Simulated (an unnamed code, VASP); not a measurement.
## Cross-check of Ga2S3 between VASP and the unnamed code

Aim: how closely do two programs agree when they are given the same cell, functional and k mesh? The cell is taken from a series of runs on this material, whose earlier steps may have relaxed, scaled, displaced or heated it; both programs get it as it stands.

Method: plane waves, with VASP 6.6.1 beside it; PBEsol, in the unnamed code.

## (1) The structure

The structure is monoclinic, space group Cc (No. 9). The conventional cell has a = 11.107 Å, b = 6.395 Å, c = 7.021 Å, α = 90.00°, β = 121.17°, γ = 90.00°. Ga has 4 S at 2.19 to 2.33 Å nearest. Ga has 4 S at 2.20 to 2.32 Å nearest. Nearest to S lie 2 Ga at 2.19 to 2.20 Å. Nearest to S lie 3 Ga at 2.31 to 2.32 Å. Nearest to S lie 3 Ga at 2.31 to 2.33 Å. Farther neighbours and most contacts between anions are not listed.

## (2) the unnamed code: relaxation of cell and atoms, PBEsol

The unnamed code runs on its default PAW (the set named soft_2) files.

The relaxed volume is the usual yardstick between codes: in a stiff, nearly cubic crystal its relative difference is about their pressure difference at one cell divided by the bulk modulus.

The input, input.yaml:

```yaml
crystal:
  lattice:
    - [5.5535, -3.1975, 0.0]
    - [5.5535, 3.1975, 0.0]
    - [-3.6339226554, 0.0, 6.0074160114]
  atoms:
    - { symbol: Ga, position: [0.63979, 0.44447, 0.12512] }
    - { symbol: Ga, position: [0.44447, 0.63979, 0.62512] }
    - { symbol: Ga, position: [0.2682, 0.13232, 0.11559] }
    - { symbol: Ga, position: [0.13232, 0.2682, 0.61559] }
    - { symbol: S, position: [0.9089, 0.0811, 0.9838] }
    - { symbol: S, position: [0.0811, 0.9089, 0.4838] }
    - { symbol: S, position: [0.4303, 0.2453, 0.4999] }
    - { symbol: S, position: [0.2453, 0.4303, 0.9999] }
    - { symbol: S, position: [0.5901, 0.7581, 0.0084] }
    - { symbol: S, position: [0.7581, 0.5901, 0.5084] }
kpoints:
  mp_grid: { grid: [4, 4, 4] }
hamiltonian:
  xc: pbesol
scf:
  occupations: { method: gaussian, width: 0.02 }
output:
  forces: true
  stress: true
  eigenvalues: true
relax:
  adjacent_minimum: "off"
  f_tol: 0.005
  max_steps: 60
  cell: { stress_tol: 0.03 }
```

Launch:

```sh
$ dft run input.yaml --threads 8 --pin off --max-ram 16384MiB --backend cpu --events-out ev --progress --plain --runs-dir out
```

Numbers of over 12 decimals in the logs are rounded to 6 here.

The log of the run:

```text
Engine: dft, aarch64-unknown-linux-gnu
Pseudopotentials: kind: paw
Pseudopotential: Ga, paw, valence charge 13, recommended cutoff 420 eV (normal), Ga.paw
Pseudopotential: S, paw, valence charge 6, recommended cutoff 420 eV (normal), S.paw
Functional definition: PBEsol
  exchange = pbesol_x
  correlation = pbesol_c
Crystal: 10 atoms, lattice volume = 213.351 Å³
Basis set: ecut = 420 eV, 4167 PW (Γ), exchange–correlation on 90×90×96 points (8 copies of the dense FFT grid, shifted against one another)
Bands: 54, of which v1, the nominal top of the filled ones, is band 44 counted from 1 (43 counted from 0)
Symmetry: 2 space group operations
Space group: Cc (ITA 9), of the structure as read, at distance tolerance 6.0e-5 Å
k-points: 24 of 64 (time reversal used)
Non-local potential: Ga, projectors of the file, l = 0: 2, l = 1: 2, l = 2: 3, l = 3: 1
Non-local potential: S, projectors of the file, l = 0: 2, l = 1: 2, l = 2: 2
PAW form: soft (Blöchl's): semilocal exchange-correlation on the pseudo side does not see the compensation charge
PAW frozen core: Ga, regenerated for the run's functional, and the local potential with it (the file was generated under x = pbe(κ = 0.804, μ = 0.219515), c = pbe(β = 0.066725))
PAW frozen core: S, regenerated for the run's functional, and the local potential with it (the file was generated under x = pbe(κ = 0.804, μ = 0.219515), c = pbe(β = 0.066725))
PAW one-centre angular grid: Ga, 590 points (default); XC on 64 Gauss nodes
PAW one-centre angular grid: S, 110 points (default); XC on 64 Gauss nodes
Initial density: superposition of atomic densities (neutral atoms: chi_scale 0, normalization atom), corrected by the library's trained network
Initial wavefunctions: pseudopotential atomic-orbital guess
Functional: x = pbesol(κ = 0.804, μ = 0.123457), c = pbesol(β = 0.046)
SCF iter   1: F=—  HF=-20288.987775 eV  |F-HF|=—  |Δ(HF+E_count)|=         —  Δρ=4.58e-3  dr2=6.44e-2  ethr=1.77e-3  ⟨swp⟩=6.5  Hψ=5115  notcnv=0  defer=1
preconditioner: auto → Resta (q_TF=auto, 2.354 Å⁻¹)  ε∞=4.0  [insulator: Δε(μ)=1.733 eV  Ē_g=13.805 eV  σ=0.020 eV  W_gap=1.00  n_scr=52 (ndim 8)  ℏωp=23.8 eV  f_vac=0.021  D(μ)=0.00/eV (n_scr^D=0)  ε∞_Penn≈4.0]
SCF iter   2: F=—  HF=-20288.971482 eV  |F-HF|=—  |Δ(HF+E_count)|=   1.63e-2  Δρ=1.74e-3  dr2=9.41e-3  ethr=7.31e-5  ⟨swp⟩=3.0  Hψ=2652  notcnv=0  defer=130
SCF iter   3: F=—  HF=-20288.969891 eV  |F-HF|=—  |Δ(HF+E_count)|=   1.59e-3  Δρ=4.52e-4  dr2=4.88e-4  ethr=1.07e-5  ⟨swp⟩=2.0  Hψ=1783  notcnv=0  defer=130
SCF iter   4: F=—  HF=-20288.969939 eV  |F-HF|=—  |Δ(HF+E_count)|=   4.72e-5  Δρ=2.31e-4  dr2=1.13e-4  ethr=5.55e-7  ⟨swp⟩=2.0  Hψ=2115  notcnv=0  defer=130
SCF iter   5: F=—  HF=-20288.969961 eV  |F-HF|=—  |Δ(HF+E_count)|=   2.21e-5  Δρ=4.90e-5  dr2=5.50e-6  ethr=1.28e-7  ⟨swp⟩=2.0  Hψ=2222  notcnv=0  defer=130
SCF iter   6: F=—  HF=-20288.969964 eV  |F-HF|=—  |Δ(HF+E_count)|=   2.84e-6  Δρ=1.73e-5  dr2=7.55e-7  ethr=6.25e-9  ⟨swp⟩=2.0  Hψ=2063  notcnv=0  defer=130
SCF iter   7: F=-20288.969964 eV  HF=-20288.969964 eV  |F-HF|=4.77e-8  |Δ(HF+E_count)|=   8.94e-7  Δρ=3.68e-6  dr2=3.78e-8  ethr=1.14e-10  ⟨swp⟩=8.2  Hψ=6550  notcnv=0
SCF 1 converged in 7 iterations: F = -20288.969964 eV  dr2 = 3.78e-8
  greatest PAW one-centre occupation: 0.995 electrons in one spin orbital (limit 2), on the Ga atom at site 1 (counted from 0), in its partial waves of l = 2
relax step   1: F+E_penalty+E_count = -20288.96996448 eV  Δ(F+E_penalty+E_count) = +0.000e0 eV  max|allowed force component| = 1.187e-1 eV/Å  Δτ_max = 0.0000 Å  P = +0.536 GPa  Ω = 213.351 Å³  (7 SCF iters, dr2 threshold 1.00e-7 eV, accepted)
[...]
relax step   4: F+E_penalty+E_count = -20288.97767704 eV  Δ(F+E_penalty+E_count) = -9.560e-5 eV  max|allowed force component| = 5.155e-3 eV/Å  Δτ_max = 0.0020 Å  P = -0.014 GPa  Ω = 213.360 Å³  energy of the carried Pulay correction = -1.515e-6 eV  (6 SCF iters, dr2 threshold 1.07e-8 eV, accepted)
[...]
relax step   5: F+E_penalty+E_count = -20288.97772347 eV  Δ(F+E_penalty+E_count) = -4.643e-5 eV  max|allowed force component| = 2.944e-3 eV/Å  Δτ_max = 0.0058 Å  P = +0.002 GPa  Ω = 213.342 Å³  energy of the carried Pulay correction = +1.468e-6 eV  (7 SCF iters, dr2 threshold 1.66e-9 eV, accepted)
[...]
relax step   6: F+E_penalty+E_count = -20288.97772994 eV  Δ(F+E_penalty+E_count) = -6.471e-6 eV  max|allowed force component| = 2.946e-3 eV/Å  Δτ_max = 0.0000 Å  P = +0.001 GPa  Ω = 213.342 Å³  stress off target by 4.19e-3 GPa  SCF on the basis re-selected at this cell (its energy is not comparable with the rows above)  (5 SCF iters)
basis re-selected at this cell: Δ(F+E_penalty+E_count) = -6.471e-6 eV, ΔP = -0.000 GPa vs the last step (what re-selecting the basis moved, of the pressure what is left beyond the Pulay correction that the steps carried, after the strain that the cell walked since its last selection, with what the two solves' SCF thresholds leave and, on support functions, any second-order correction that the steps lacked; it is no m [...]
SCF converged after 5 iterations
Free energy (F): -20288.977730 eV
Harris-Foulkes:  -20288.977730 eV  (|F-HF|=0.00e0)
Internal energy: -20288.977730 eV  (E = F + TS)
E sigma→0 (E₀):  -20288.977730 eV
Fermi energy:    6.568644 eV
--- Per-component energies (eV) ---
  E_band       = -356.753149
  E_kinetic    = 1100.691567
  E_local      = -10040.775217  (includes V_loc(G=0)·N_el)
  E_nonlocal   = 1884.573981
  E_hartree    = 4571.003546
  E_xc         = -847.491913
  E_vxc        = -752.600774  (∫ρ·V_xc dr)
  E_paw        = -11312.378064  (= ΣΔE_a)
  E_vpaw       = -1690.649256  (= ΣTr[D̂ρ^β])
  E_aug_tail   = -0.000474  (compensation charges beyond the density's cutoff)
  E_ewald      = -5648.424763
  E_core_change = 3.823607  (= ΣΔE_core)
  E_smearing   = -0.000000  (= −TS)
  E_closure    = -0.000000  (closes the sum)
  Σ components = -20288.977730   (vs F -20288.977730, Δ=0.00e0)
--- Forces (eV/Å), atoms counted from 1 ---
  atom   1  Ga    -0.00065904     0.00294609    -0.00021584
  atom   2  Ga    -0.00065904    -0.00294609    -0.00021584
  atom   3  Ga     0.00241158     0.00002673     0.00115582
  atom   4  Ga     0.00241158    -0.00002673     0.00115582
  atom   5  S      0.00070043    -0.00025829    -0.00000064
  atom   6  S      0.00070043     0.00025829    -0.00000064
  atom   7  S     -0.00186135     0.00143327     0.00017112
  atom   8  S     -0.00186135    -0.00143327     0.00017112
  atom   9  S     -0.00059176     0.00146936    -0.00111045
  atom  10  S     -0.00059176    -0.00146936    -0.00111045
  max |Σ_I F_I| component: 3.07e-7 eV/Å
--- Stress (GPa, compression-positive) ---
        0.002308      -0.000000       0.000852
       -0.000000       0.004186       0.000000
        0.000852       0.000000      -0.002465
  P = ⅓ Tr σ = 0.0013 GPa (0.013 kbar)
--- Band table (eV; the first three rows and the last of 24) ---
  k-point 0: bands = [... 40 lower, 4.6167, 5.0036, 5.1751, 5.6894, 7.4479, 7.9240, 8.6986, 9.0361, ... 6 higher]
  k-point 1: bands = [... 40 lower, 4.6311, 4.6462, 5.0786, 5.3608, 8.0734, 8.2501, 8.9761, 9.0660, ... 6 higher]
  k-point 2: bands = [... 40 lower, 4.5555, 4.5555, 5.0788, 5.0788, 8.5352, 8.5352, 9.2478, 9.2478, ... 6 higher]
  k-point 23: bands = [... 40 lower, 4.1883, 4.1883, 5.0836, 5.0836, 8.1300, 8.1300, 8.9251, 8.9251, ... 6 higher]
--- Relaxed structure (5 steps of the walk, 5 accepted, 1 SCFs on fresh bases) ---
  F+E_penalty+E_count = -20288.97772994 eV   max|allowed force component| = 2.946e-3 eV/Å   (the final SCF, on the basis selected at the relaxed cell)
  cell:  # Å, volume = 213.3424 Å³
    - [5.560402, -3.196130, 0.013252]
    - [5.560402, 3.196130, 0.013252]
    - [-3.624104, 0.0, 5.993649]
  atoms:
    - { symbol: Ga, position: [0.638114, 0.444408, 0.125129] }
    - { symbol: Ga, position: [0.444408, 0.638114, 0.625129] }
    - { symbol: Ga, position: [0.267257, 0.133439, 0.116070] }
    - { symbol: Ga, position: [0.133439, 0.267257, 0.616070] }
    - { symbol: S, position: [0.907842, 0.080552, 0.979891] }
    - { symbol: S, position: [0.080552, 0.907842, 0.479891] }
    - { symbol: S, position: [0.434594, 0.242055, 0.501817] }
    - { symbol: S, position: [0.242055, 0.434594, 1.001817] }
    - { symbol: S, position: [0.591683, 0.758635, 0.00990276] }
    - { symbol: S, position: [0.758635, 0.591683, 0.509903] }
```

The job ended after 24 s (8 threads of Arm Neoverse V1, shared host; peak memory 0.91 GiB).

(Continued in part 2 of 2.)

[Lines on the potential files, build, host, timing and source positions are cut from VASP's logs without a mark.]

[Logs are printed without paths, hosts, clocks, repeated set-up lines and the standing remarks that a program may print on its own settings, such as how far it seeks lower states.]

[Hosts, paths, dates, database ids (printed as entryN), source tags and the programs' standing remarks are cut or masked in the printed files.]

[VASP runs that did not converge can be left out without a line of their own.]
